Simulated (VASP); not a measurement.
# CaSe (P1) in VASP: further runs

CaSe is run at these levels: PBE; tasks: single point.

All numbers are computed with VASP 6.6.1; they aren't measurements. Logs are shortened: lines on timing, memory, paths and dates and some standing lists are left out, and cuts for length are marked.

## (1) The cell of the first run

The typed cell holds 16 atoms: a = 8.631 Å, b = 8.631 Å, c = 8.631 Å, α = 60.00°, β = 60.00°, γ = 60.00°.

## (2) Single point, PBE

File INCAR:

```
PREC = Accurate ; ENCUT = 520
EDIFF = 1E-6 ; ISMEAR = -1
SIGMA = 0.2241 ; LREAL = Auto
LASPH = T ; NELM = 100
ALGO = Normal ; ISIF = 2
LWAVE = F ; LCHARG = F
GGA = PE ; NBANDS = 78
```

File KPOINTS:

```
Automatic mesh
0
Gamma
  2 2 2
  0.5 0.5 0.5
```

File POSCAR:

```
CaSe
1.0
   -6.1028400426      0.0000000000      6.1028400426
   -6.1028400426     -6.1028400426      0.0000000000
    0.0000000000     -6.1028400426      6.1028400426
Ca Se
8 8
Direct
    0.0211372081      0.4813685070     -0.0355472204
    0.0259149837     -0.0416316007     -0.0124237239
   -0.0114475391      0.5320948079      0.5149270631
    0.0195109161      0.0091139534      0.4990155368
    0.4837145459      0.5596257605     -0.0230626231
    0.4944515961      0.0052288770     -0.0205186436
    0.5022441156      0.4967904253      0.4766979766
    0.4944681458     -0.0097826585      0.5157567588
    0.2367574752      0.7263126625      0.2541995184
    0.2490406908      0.2531276404      0.2681667041
    0.2358778028      0.7500387472      0.7421953498
    0.2626795048      0.2430779751      0.7557879557
    0.7560082630      0.7634036723      0.2389576803
    0.7576080919      0.2444520895      0.2560224402
    0.7377141574      0.7462372384      0.7625519377
    0.7477666084      0.2664952692      0.7448243716
```

Potentials or basis: VASP PAW PBE potentials, release 64 (Ca_sv, Se).

Run with:

```console
$ cat potpaw_PBE.64/Ca_sv/POTCAR potpaw_PBE.64/Se/POTCAR > POTCAR
$ mpirun -np 1 vasp_std > vasp.out
```

OUTCAR:

```text
PREC = Accurate
   ENCUT = 520
   EDIFF = 1E-6
   ISMEAR = -1
   LREAL = Auto
   LASPH = T
   NELM = 100
   ISIF = 2
   GGA = PE

 ion  position               nearest neighbor table
   1  0.021  0.481  0.964-  12 2.74  11 2.96
   2  0.026  0.958  0.988-  11 2.78  13 2.86   9 2.92
   3  0.989  0.532  0.515-   9 2.73  15 2.83
   4  0.020  0.009  0.499-  11 2.82  10 2.89
   5  0.484  0.560  0.977-  15 2.71   9 2.76  11 2.98
   6  0.494  0.005  0.979-  12 2.78  15 2.91
   7  0.502  0.497  0.477-  14 2.89
   8  0.494  0.990  0.516-
   9  0.237  0.726  0.254-   3 2.73   5 2.76   2 2.92
  10  0.249  0.253  0.268-   4 2.89
  11  0.236  0.750  0.742-   2 2.78   4 2.82   1 2.96   5 2.98
  12  0.263  0.243  0.756-   1 2.74   6 2.78
  13  0.756  0.763  0.239-   2 2.86
  14  0.758  0.244  0.256-   7 2.89
  15  0.738  0.746  0.763-   5 2.71   3 2.83   6 2.91
  16  0.748  0.266  0.745-

  LATTYP: Found a face centered cubic cell.
 ALAT       =    12.2056800852

  Lattice vectors:

 A1 = (  -6.1028400426,   0.0000000000,   6.1028400426)
 A2 = (  -6.1028400426,  -6.1028400426,   0.0000000000)
 A3 = (   0.0000000000,  -6.1028400426,   6.1028400426)

Analysis of symmetry for initial positions (statically):
=====================================================================
 Subroutine PRICEL returns:
 Original cell was already a primitive cell.

 Routine SETGRP: Setting up the symmetry group for a
 face centered cubic supercell.

 Subroutine GETGRP returns: Found  1 space group operations
 (whereof  1 operations were pure point group operations)
 out of a pool of 48 trial point group operations.

The static configuration has the point symmetry C_1 .

Analysis of symmetry for dynamics (positions and initial velocities):
=====================================================================
 Subroutine PRICEL returns:
 Original cell was already a primitive cell.

 Routine SETGRP: Setting up the symmetry group for a
 face centered cubic supercell.

 Subroutine GETGRP returns: Found  1 space group operations
 (whereof  1 operations were pure point group operations)
 out of a pool of 48 trial point group operations.

The dynamic configuration has the point symmetry C_1 .

 Subroutine INISYM returns: Found  1 space group operations
 (whereof  1 operations are pure point group operations),
 and found     1 'primitive' translations

----------------------------------------------------------------------------------------

                                     Primitive cell

  volume of cell :     454.5964

  direct lattice vectors                    reciprocal lattice vectors
    -6.102840043  0.000000000  6.102840043    -0.081929069  0.081929069  0.081929069
    -6.102840043 -6.102840043  0.000000000    -0.081929069 -0.081929069 -0.081929069
     0.000000000 -6.102840043  6.102840043     0.081929069 -0.081929069  0.081929069

  length of vectors
     8.630719157  8.630719157  8.630719157     0.141905309  0.141905309  0.141905309

  position of ions in fractional coordinates (direct lattice)
     0.021137208  0.481368507  0.964452780
     0.025914984  0.958368399  0.987576276
     0.988552461  0.532094808  0.514927063
     0.019510916  0.009113953  0.499015537
     0.483714546  0.559625760  0.976937377
     0.494451596  0.005228877  0.979481356
[... 8 lines left out ...]
     0.737714157  0.746237238  0.762551938
     0.747766608  0.266495269  0.744824372

  ion indices of the primitive-cell ions
   primitive index   ion index
                 1           1
                 2           2
                 3           3
                 4           4
                 5           5
                 6           6
[... 8 lines left out ...]
                15          15
                16          16

----------------------------------------------------------------------------------------

 KPOINTS: Automatic mesh

Automatic generation of k-mesh.
 Grid dimensions read from file:
 generate k-points for:    2    2    2

 Generating k-lattice:

  Cartesian coordinates                     Fractional coordinates (reciprocal lattice)
    -0.040964534  0.040964534  0.040964534     0.500000000  0.000000000  0.000000000
    -0.040964534 -0.040964534 -0.040964534     0.000000000  0.500000000  0.000000000
     0.040964534 -0.040964534  0.040964534     0.000000000  0.000000000  0.500000000

  Length of vectors
     0.070952655  0.070952655  0.070952655

  Shift w.r.t. Gamma in fractional coordinates (k-lattice)
     0.500000000  0.500000000  0.500000000

 Subroutine IBZKPT returns following result:
 ===========================================

 Found     16 irreducible k-points:

 Following reciprocal coordinates:
            Coordinates               Weight
  0.250000  0.250000  0.250000      2.000000
  0.250000  0.000000  0.000000      2.000000
  0.000000  0.000000 -0.250000      2.000000
  0.000000  0.250000  0.000000      2.000000
 -0.250000  0.250000  0.250000      2.000000
[... 32 lines left out ...]
   PSTRESS=    0.0 pullay stress
   NELECT =     128.0000    total number of electrons
   NUPDOWN=      -1.0000    fix difference up-down
   EMIN   =  10.00;   EMAX   =-10.00  energy-range for DOS
   EFERMI =   0.00;   METHOD = LEGACY
   ISMEAR =    -1;   SIGMA  =   0.22  broadening in eV -4-tet -1-fermi 0-gaus
   EFERMI_NEDOS =   21; number of points for ismear=-14 and -15
   IALGO  =     38    algorithm
   IMIX   =      4    mixing-type and parameters
     AMIX     =   0.40;   BMIX     =  1.00
     AMIX_MAG =   1.60;   BMIX_MAG =  1.00
  volume/ion in A,a.u.               =      28.41       191.74
  Fermi-wavevector in a.u.,A,eV,Ry     =   1.073008  2.027691 15.665007  1.151346
  Thomas-Fermi vector in A             =   2.208795
   LORBIT       =      0    0 simple, 1 ext, 2 COOP (PROOUT), +10 PAW based schemes
   GGA     = PE    functional components
   LHFCALC =     F    Hartree Fock is set to
   AEXX    =    0.0000 exact exchange contribution
   IVDW    =     0    specifies the selected vdW correction
   LEPSILON=     F    determine dielectric tensor
   LRPA    =     F    only Hartree local field effects (RPA)
 non-spin polarized calculation
  energy-cutoff  :      520.00
  volume of cell :      454.60
 maximum number of plane-waves:     12238
   NGX = 33   NGY = 33   NGZ = 33

 number of electron     127.9999999 magnetization

 Free energy of the ion-electron system (eV)
  ---------------------------------------------------
  ext. energy  EPLUGINS =         0.00000000
  ---------------------------------------------------
  free energy    TOTEN  =       -73.80489729 eV

  energy without entropy =      -73.76440297  energy(sigma->0) =      -73.78465013

 E-fermi :   3.1165     XC(G=0):  -8.7465

 val. band max:        1.9367364085   @ k =   0.0000   0.2500   0.0000
 cond. band min:       4.0882939836   @ k =   0.0000   0.0000  -0.2500
 fundamental gap:      2.1515575751
 Fermi energy:         3.1164605102

 k-point     1 :       0.2500    0.2500    0.2500
  band No.  band energies     occupation
      1     -38.3579      2.00000
      2     -38.2849      2.00000
      3     -38.2511      2.00000
      4     -38.2171      2.00000
      5     -38.1740      2.00000
      6     -38.1510      2.00000
[... 68 lines left out ...]
     75       6.1385      0.00000
     76       6.2709      0.00000

 k-point     2 :       0.2500    0.0000    0.0000
  band No.  band energies     occupation
      1     -38.3579      2.00000
      2     -38.2849      2.00000
      3     -38.2511      2.00000
      4     -38.2171      2.00000
      5     -38.1740      2.00000
      6     -38.1510      2.00000
[... 68 lines left out ...]
     75       6.1571      0.00000
     76       6.2798      0.00000

 k-point     3 :       0.0000    0.0000   -0.2500
  band No.  band energies     occupation
      1     -38.3579      2.00000
      2     -38.2849      2.00000
      3     -38.2511      2.00000
      4     -38.2171      2.00000
      5     -38.1740      2.00000
      6     -38.1510      2.00000
[... 1016 lines left out ...]
     75       6.1977      0.00000
     76       6.2824      0.00000

 k-point    16 :       0.5000    0.2500    0.0000
  band No.  band energies     occupation
      1     -38.3579      2.00000
      2     -38.2849      2.00000
      3     -38.2511      2.00000
      4     -38.2171      2.00000
      5     -38.1740      2.00000
      6     -38.1510      2.00000
[... 68 lines left out ...]
     75       6.2498      0.00000
     76       6.3149      0.00000
 [bands above 76 left out]

------------------------ aborting loop because EDIFF is reached ----------------------------------------

  FORCE on cell =-STRESS in cart. coord.  units (eV):
  Direction    XX          YY          ZZ          XY          YZ          ZX
  --------------------------------------------------------------------------------------
  -------------------------------------------------------------------------------------
  Total       -3.7797449     -2.0578476     -4.7142796     -0.9268926      0.1364400     -0.0530576
  in kB      -13.3213154     -7.2526687    -16.6149852     -3.2667361      0.4808685     -0.1869961
  external PRESSURE =     -12.3963231 kB  Pullay stress =       0.0000000 kB

 VOLUME and BASIS-vectors are now :
 -----------------------------------------------------------------------------
  energy-cutoff  :      520.00
  volume of cell :      454.60
      direct lattice vectors                 reciprocal lattice vectors
    -6.102840043  0.000000000  6.102840043    -0.081929069  0.081929069  0.081929069
    -6.102840043 -6.102840043  0.000000000    -0.081929069 -0.081929069 -0.081929069
     0.000000000 -6.102840043  6.102840043     0.081929069 -0.081929069  0.081929069

 POSITION                                       TOTAL-FORCE (eV/Angst)
 -----------------------------------------------------------------------------------
     -3.06671     -8.82362      6.01490         0.588446     -1.406393      0.686440
     -6.00692    -11.87579      6.18518         0.069392     -1.443614     -0.750371
     -9.28027     -6.38981      9.17550         1.203295      1.164741     -0.429362
     -0.17469     -3.10103      3.16448        -0.095728     -0.309794     -1.049218
     -6.36734     -9.37740      8.91413         1.621402      1.369615      0.826376
     -3.04947     -6.00953      8.99518        -0.512338     -0.820627      1.101676
[... 8 lines left out ...]
     -9.05632     -9.20790      9.15588        -0.946909     -0.171312      0.006483
     -6.18988     -6.17192      9.10904         0.154215      0.063720      0.042586
 -----------------------------------------------------------------------------------
    total drift:                                0.011108     -0.007860      0.019155

  FREE ENERGIE OF THE ION-ELECTRON SYSTEM (eV)
  ---------------------------------------------------
  free  energy   TOTEN  =       -73.8048972901 eV

  energy  without entropy=      -73.7644029673  energy(sigma->0) =      -73.78465013
```

It took 12 min on 1 thread of Intel Xeon 6975P-C (Granite Rapids), shared host; peak memory 0.75 GiB.

What came out:

```
Free energy            : -73.8049 eV
Pressure               : -1.2 GPa
Largest force          : 2.278 eV/Å
Band gap on the k mesh : 2.15 eV
```

Forces in eV/Å, atoms in the order of the input:
```
Ca   0.588 -1.406  0.686
Ca   0.069 -1.444 -0.750
Ca   1.203  1.165 -0.429
Ca  -0.096 -0.310 -1.049
Ca   1.621  1.370  0.826
Ca  -0.512 -0.821  1.102
Ca  -0.479  0.089  0.634
Ca  -0.773  0.495 -0.706
Se  -1.221 -0.746  0.176
Se  -0.096  0.344 -0.244
Se  -0.237  0.545  0.472
Se   0.204  0.595 -0.590
Se   0.570  0.025 -0.081
Se  -0.050  0.206 -0.095
Se  -0.947 -0.171  0.006
Se   0.154  0.064  0.043
```

Stress tensor (GPa, compression positive):
```
-1.33 -0.33 -0.02
-0.33 -0.73  0.05
-0.02  0.05 -1.66
```

Levels at points of the mesh, in eV from the valence-band top:
| k point | band 60 | band 61 | band 62 | band 63 | band 64 | band 65 | band 66 | band 67 | band 68 | band 69 |
| --- | --- | --- | --- | --- | --- | --- | --- | --- | --- | --- |
| (0.25, 0.25, 0.25) | -0.65 | -0.62 | -0.43 | -0.07 | -0.01 | 2.19 | 2.46 | 2.52 | 3.20 | 3.54 |

Caveat: the atoms stand as in a frame of molecular dynamics; a shifted mesh leaves out Γ, where band edges can lie; forces of over 1 eV/Å act on the atoms, so gaps and moduli don't describe the material at rest. A k mesh can miss the band edges.

## (3) Single point, PBE

File INCAR:

```
SYSTEM = CaSe
PREC = Accurate ; ENCUT = 520
EDIFF = 1E-6 ; ISMEAR = -1
SIGMA = 0.2241 ; LREAL = Auto
LASPH = .TRUE. ; NELM = 60
ALGO = Normal ; ISIF = 2
LWAVE = .FALSE. ; LCHARG = .TRUE.
GGA = PE ; LELF = .TRUE.
LVHAR = .TRUE. ; NBANDS = 78
```

KPOINTS is that of step 2.

File POSCAR:

```
CaSe
1.0
   -6.1028400426      0.0000000000      6.1028400426
   -6.1028400426     -6.1028400426      0.0000000000
    0.0000000000     -6.1028400426      6.1028400426
Ca Se
8 8
Direct
    0.0056623637      0.4694411913     -0.0321479014
    0.0090396438     -0.0844347052      0.0091413997
   -0.0288979391      0.5460502777      0.5363285744
    0.0206145826      0.0329724356      0.4968302428
    0.4728631227      0.5969286389     -0.0384026123
    0.5206775006      0.0054957200     -0.0525574155
    0.5113484014      0.4770306086      0.4590883065
    0.4980072358     -0.0133679565      0.5260923566
    0.2469189737      0.7161929478      0.2395499456
    0.2499860703      0.2656650000      0.2711472017
    0.2150046521      0.7630232756      0.7403272851
    0.2604271927      0.2336178714      0.7586273715
    0.7459703955      0.7851397000      0.2459246825
    0.7588270326      0.2393130067      0.2629221787
    0.7202291014      0.7434617274      0.7679365619
    0.7415407365      0.2822036114      0.7406341094
```

Potentials or basis: VASP PAW PBE potentials, release 64 (Ca_sv, Se).

Run with:

```console
$ cat potpaw_PBE.64/Ca_sv/POTCAR potpaw_PBE.64/Se/POTCAR > POTCAR
$ mpirun -np 1 vasp_std > vasp.out
```

It took 11 min on 1 thread of Intel Xeon 6975P-C (Granite Rapids), shared host; peak memory 0.75 GiB.

The run converged. Its results:

- Free energy: -70.7725 eV
- Pressure: 2.0 GPa
- Largest force: 4.682 eV/Å
- Band gap on the k mesh: 1.88 eV (least direct gap 1.91 eV)

Forces on the atoms (eV/Å):
```
Ca   0.144 -1.189  1.164
Ca  -2.118 -1.754 -0.505
Ca   0.625  2.561 -0.417
Ca  -0.380 -0.133 -1.217
Ca   3.946  2.502  0.294
Ca  -0.470 -1.977  1.017
Ca  -0.391 -1.121  0.481
Ca  -0.651  0.461 -1.711
Se  -0.549 -2.255  0.482
Se   0.023  0.381 -0.301
Se  -0.049  1.472  0.770
Se   0.019  0.318 -0.623
Se   2.640 -0.085 -0.233
Se  -0.084  0.846  0.015
Se  -3.015 -0.201  0.768
Se   0.310  0.175  0.016
```

Stress tensor (GPa, compression positive):
```
 2.32 -1.77 -0.29
-1.77  3.87  0.03
-0.29  0.03 -0.27
```

Levels at points of the mesh, in eV from the valence-band top:
| k point | band 62 | band 63 | band 64 | band 65 | band 66 | band 67 |
| --- | --- | --- | --- | --- | --- | --- |
| (0.25, 0.25, 0.25) | -0.47 | -0.24 | 0.00 | 1.97 | 2.23 | 2.37 |

Caveat: the atoms stand as in a frame of molecular dynamics; a shifted mesh leaves out Γ, where band edges can lie; forces of over 1 eV/Å act on the atoms, so gaps and moduli don't describe the material at rest.

## (4) Single point, PBE

File INCAR:

```
SYSTEM = CaSe
PREC = Accurate
ENCUT = 520
EDIFF = 1E-6
ISMEAR = -1
SIGMA = 0.2241
LREAL = Auto
LASPH = .True.
NELM = 60
ALGO = Normal
ISIF = 2
LWAVE = .False.
LCHARG = .False.
GGA = PE
NBANDS = 78
```

KPOINTS is that of step 3.

File POSCAR:

```
CaSe
1.0
   -6.1028400426      0.0000000000      6.1028400426
   -6.1028400426     -6.1028400426      0.0000000000
    0.0000000000     -6.1028400426      6.1028400426
Ca Se
8 8
Direct
   -0.0308654657      0.4714505017     -0.0156699175
   -0.0234605526     -0.0838661994      0.0348644235
   -0.0230625412      0.5287938038      0.5525853498
    0.0234834928      0.0333313668      0.4844249529
    0.4661683708      0.5706806955     -0.0278095114
    0.5487531996      0.0080220028     -0.0651347565
    0.4988472545      0.4834642526      0.4665011667
    0.5237641783     -0.0146461319      0.5068777780
    0.2692084322      0.7183008189      0.2281549230
    0.2422514747      0.2789560251      0.2748069732
    0.2006406020      0.7632537421      0.7429604034
    0.2605049434      0.2231177600      0.7609665283
    0.7440107341      0.7841230422      0.2654907369
    0.7527411775      0.2302818016      0.2719199567
    0.7178300544      0.7574026138      0.7636226687
    0.7353360843      0.2980072372      0.7278243357
```

Run with:

```console
$ cat potpaw_PBE.64/Ca_sv/POTCAR potpaw_PBE.64/Se/POTCAR > POTCAR
$ mpirun -np 1 vasp_std > vasp.out
```

Wall time 10 min (1 thread of Intel Xeon 6975P-C (Granite Rapids), shared host); peak memory 0.74 GiB.

Results (log left out):

* Free energy: -70.7638 eV
* Pressure: 2.0 GPa
* Largest force: 5.462 eV/Å
* Band gap on the k mesh: 2.14 eV (least direct gap 2.15 eV)

Forces on the atoms (eV/Å):
```
Ca  -0.572 -0.306  1.411
Ca  -5.455  0.275 -0.029
Ca   0.009  2.387 -0.332
Ca  -0.472 -0.070 -0.710
Ca   1.885  2.506 -0.086
Ca   0.055 -2.362  0.157
Ca  -0.108 -0.988  0.512
Ca   0.156 -0.779 -1.734
Se  -0.128 -2.757  0.109
Se   0.076  0.456 -0.288
Se   0.157  0.644  0.860
Se  -0.117 -0.322 -0.367
Se   5.180  0.038 -0.395
Se  -0.272  0.583 -0.119
Se  -0.865  0.523  0.740
Se   0.471  0.173  0.272
```

Stress tensor (GPa, compression positive):
```
 2.80 -1.54  0.11
-1.54  3.42 -0.37
 0.11 -0.37 -0.36
```

Levels at points of the mesh, in eV from the valence-band top:
| k point | band 62 | band 63 | band 64 | band 65 | band 66 | band 67 |
| --- | --- | --- | --- | --- | --- | --- |
| (0.25, 0.25, 0.25) | -0.41 | -0.19 | -0.03 | 2.21 | 2.28 | 2.43 |

Caveat: the atoms stand as in a frame of molecular dynamics; a shifted mesh leaves out Γ, where band edges can lie; forces of over 1 eV/Å act on the atoms, so gaps and moduli don't describe the material at rest. A k mesh can miss the band edges.

## (5) Overview

```csv
cell,gap on the mesh (eV),pressure (GPa),largest force (eV/Å)
"as given, atomic positions A",2.15,-1.2,2.28
"as given, atomic positions B",1.88,2.0,4.68
"as given, atomic positions C",2.14,2.0,5.46
```

Alike in all rows: task single point; level PBE; potentials or basis VASP PAW PBE potentials, release 64 (Ca_sv, Se); no spin polarisation; k mesh 2 × 2 × 2, shifted; cutoff (eV) 520; smearing fermi-dirac 0.2241 eV.

Caveats: the atoms stand as in a frame of molecular dynamics; a shifted mesh leaves out Γ, where band edges can lie; forces of over 1 eV/Å act on the atoms, so gaps and moduli don't describe the material at rest.

Total energies depend on the potentials used, so only differences within one code and one set of settings carry meaning.
